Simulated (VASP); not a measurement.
# BP, excitons by G0W0 and the Bethe-Salpeter equation: which settings are enough?

BP, F-43m (no. 216), 2 atoms in the cell. PBE, G0W0 and BSE; PAW potentials P_GW, B_GW (PBE set). VASP 6.6.1.

Wanted: first bright excitation within 0.05 eV; spectrum broadened by 0.3 eV (imaginary part of ε) within 12 %.

GW step before the BSE: G0W0.

POSCAR:
```
BP
1.0
    0.0000000000      2.2690000000      2.2690000000
    2.2690000000      0.0000000000      2.2690000000
    2.2690000000      2.2690000000      0.0000000000
P B
1 1
Direct
    0.7500000000      0.7500000000      0.7500000000
    0.0000000000      0.0000000000      0.0000000000
```

The series start from Conduction bands in the pairs: 4; Valence bands in the pairs: 3; Largest pair energy, which also ends the spectrum (eV): 25; Grid for exchange-like terms: Normal; Cutoff of the response function (eV): 120; Bands in all (NBANDS): 64; Frequency points: 96; k mesh: 4 × 4 × 4. Each series keeps the choices made before it, and each single choice may use up half of a tolerance. Times cover all steps of a run.

## Conduction bands in the pairs

| Conduction bands in the pairs | First bright excitation (eV) | Spectrum broadened by 0.3 eV (imaginary part of ε), largest deviation against the largest value | Time (s) |
|---|---|---|---|
| 1 | 3.946 | 21 % | 17 |
| 2 | 3.937 | 8.3 % | 16 |
| 4 | 3.941 | 4.4 % | 22 |
| 8 (reference) | 3.940 | 0 % | 24 |

Chosen: 4, the loosest value from which every tighter one stays within half of the tolerance.

## Valence bands in the pairs

| Valence bands in the pairs | First bright excitation (eV) | Spectrum broadened by 0.3 eV (imaginary part of ε), largest deviation against the largest value | Time (s) |
|---|---|---|---|
| 1 | 3.947 | 39 % | 16 |
| 2 | 3.939 | 7.5 % | 17 |
| 3 | 3.941 | 0.44 % | 22 |
| 4 (reference) | 3.940 | 0 % | 19 |

Chosen: 3.

## Largest pair energy, which also ends the spectrum (eV)

| Largest pair energy, which also ends the spectrum (eV) | First bright excitation (eV) | Spectrum broadened by 0.3 eV (imaginary part of ε), largest deviation against the largest value | Time (s) |
|---|---|---|---|
| 9 | 3.943 | 4.2 % | 17 |
| 13 | 3.941 | 3.2 % | 18 |
| 18 | 3.941 | 0.077 % | 18 |
| 25 (reference) | 3.941 | 0 % | 22 |

Chosen: 9.

## Grid for exchange-like terms

| Grid for exchange-like terms | First bright excitation (eV) | Spectrum broadened by 0.3 eV (imaginary part of ε), largest deviation against the largest value | Time (s) |
|---|---|---|---|
| Normal | 3.943 | 0 % | 17 |
| Fast | 3.943 | 0.0062 % | 16 |

Chosen: Normal; no other choice that stays within half of the tolerance saves 30 % of the time.

## Cutoff of the response function (eV)

| Cutoff of the response function (eV) | First bright excitation (eV) | Spectrum broadened by 0.3 eV (imaginary part of ε), largest deviation against the largest value | Time (s) |
|---|---|---|---|
| 50 | 3.764 | 37 % | 16 |
| 80 | 3.861 | 18 % | 17 |
| 120 | 3.943 | 3 % | 17 |
| 160 (reference) | 3.983 | 0 % | 20 |

Chosen: 160; the next looser run is off by more than half of the tolerance, so convergence isn't shown beyond this value.

## Bands in all (NBANDS)

| Bands in all (NBANDS) | First bright excitation (eV) | Spectrum broadened by 0.3 eV (imaginary part of ε), largest deviation against the largest value | Time (s) |
|---|---|---|---|
| 28 | 3.975 | 0.51 % | 15 |
| 44 | 3.973 | 1.1 % | 17 |
| 64 | 3.983 | 0.37 % | 20 |
| 104 (reference) | 3.990 | 0 % | 23 |

Chosen: 28.

## Frequency points

| Frequency points | First bright excitation (eV) | Spectrum broadened by 0.3 eV (imaginary part of ε), largest deviation against the largest value | Time (s) |
|---|---|---|---|
| 32 | 3.993 | 1.7 % | 13 |
| 64 | 3.978 | 0.47 % | 13 |
| 96 | 3.975 | 0.33 % | 15 |
| 128 (reference) | 3.968 | 0 % | 14 |

Chosen: 32.

## k mesh

| k mesh | First bright excitation (eV) | Spectrum broadened by 0.3 eV (imaginary part of ε), largest deviation against the largest value | Time (s) |
|---|---|---|---|
| 2 × 2 × 2 | 3.792 | 293 % | 5.7 |
| 4 × 4 × 4 | 3.993 | 77 % | 13 |
| 6 × 6 × 6 | 4.051 | 29 % | 58 |
| 8 × 8 × 8 (reference) | 4.099 | 0 % | 309 |

Chosen: 8 × 8 × 8; the next looser run is off by more than half of the tolerance, so convergence isn't shown beyond this value.

## All choices together

| Input | First bright excitation (eV) | Spectrum broadened by 0.3 eV (imaginary part of ε), largest deviation against the largest value | Time (s) |
|---|---|---|---|
| coarsest mesh, default bands (naive) | 3.892 | 283 % | 8.9 |
| chosen settings | 4.090 | 3.8 % | 570 |
| reference settings throughout | 4.097 | 0 % | 2293 |

The chosen settings stay within the tolerance of the reference run, but the reference itself isn't shown to be converged in: Conduction bands in the pairs, Cutoff of the response function (eV), k mesh.

The joint check then changed Conduction bands in the pairs from 4 to 8; Largest pair energy, which also ends the spectrum (eV) from 9 to 13; Frequency points from 32 to 64, and the input below holds these values.

## The input

INCAR.step1:
```
PREC = Accurate
ENCUT = 320
ISMEAR = 0
SIGMA = 0.02
EDIFF = 1E-8
LASPH = T
KPAR = 4
LWAVE = T
LCHARG = F
```

INCAR.step2:
```
PREC = Accurate
ENCUT = 320
ISMEAR = 0
SIGMA = 0.02
EDIFF = 1E-7
LASPH = T
KPAR = 4
LWAVE = T
LCHARG = F
ALGO = Exact
NELM = 1
LOPTICS = T
ISTART = 1
NBANDS = 28
NEDOS = 2000
```

INCAR.step3:
```
PREC = Accurate
ENCUT = 320
ISMEAR = 0
SIGMA = 0.02
LASPH = T
KPAR = 4
LWAVE = T
LCHARG = F
ALGO = EVGW0
NELMGW = 1
ISTART = 1
NBANDS = 28
ENCUTGW = 160
NOMEGA = 64
OMEGAMAX = 20
NBANDSGW = 20
PRECFOCK = Fast
```

INCAR.step4:
```
PREC = Accurate
ENCUT = 320
ISMEAR = 0
SIGMA = 0.02
LASPH = T
KPAR = 4
LWAVE = F
LCHARG = F
ALGO = BSE
NBANDS = 28
NBANDSO = 3
NBANDSV = 8
IBSE = 2
NBSEEIG = 4
ENCUTGW = 160
PRECFOCK = Normal
ANTIRES = 0
OMEGAMAX = 13
CSHIFT = 0.15
NOMEGA = 1000
ISTART = 1
```

KPOINTS:
```
Automatic mesh
0
Gamma
  8 8 8
  0 0 0
```

Commands (each step's output is kept before the next begins):
```
cat potpaw_PBE.64/P_GW/POTCAR potpaw_PBE.64/B_GW/POTCAR > POTCAR
cp INCAR.step1 INCAR
mpirun -np 4 vasp_std > vasp.out
cp INCAR.step2 INCAR
mpirun -np 4 vasp_std > vasp.out
cp INCAR.step3 INCAR
mpirun -np 4 vasp_std > vasp.out
cp INCAR.step4 INCAR
mpirun -np 4 vasp_std > vasp.out
```

Limits: The 8×8×8 mesh is coarse for a spectrum: peaks stand apart that a denser mesh merges; bands, mesh and cutoff of the G0W0 step are small, so absolute energies aren't converged; the pairs hold 3 valence and 8 conduction bands, and what lies beyond is missing from ε; spectra are compared up to 13 eV.

The chosen input took VASP 6.6.1 570 s on 4 cores (AMD EPYC 7R13 (Zen 3)), a shared host.

## An input that fails: no GW step

What the run shows: Could not read all WFULLXXXX.tmp/WXXXX.tmp. Make sure that these files are present or rerun the GW calculation.

Changes against the starting input:
```
(step 3)
- ALGO = EVGW0
- NELMGW = 1
+ ALGO = None
```
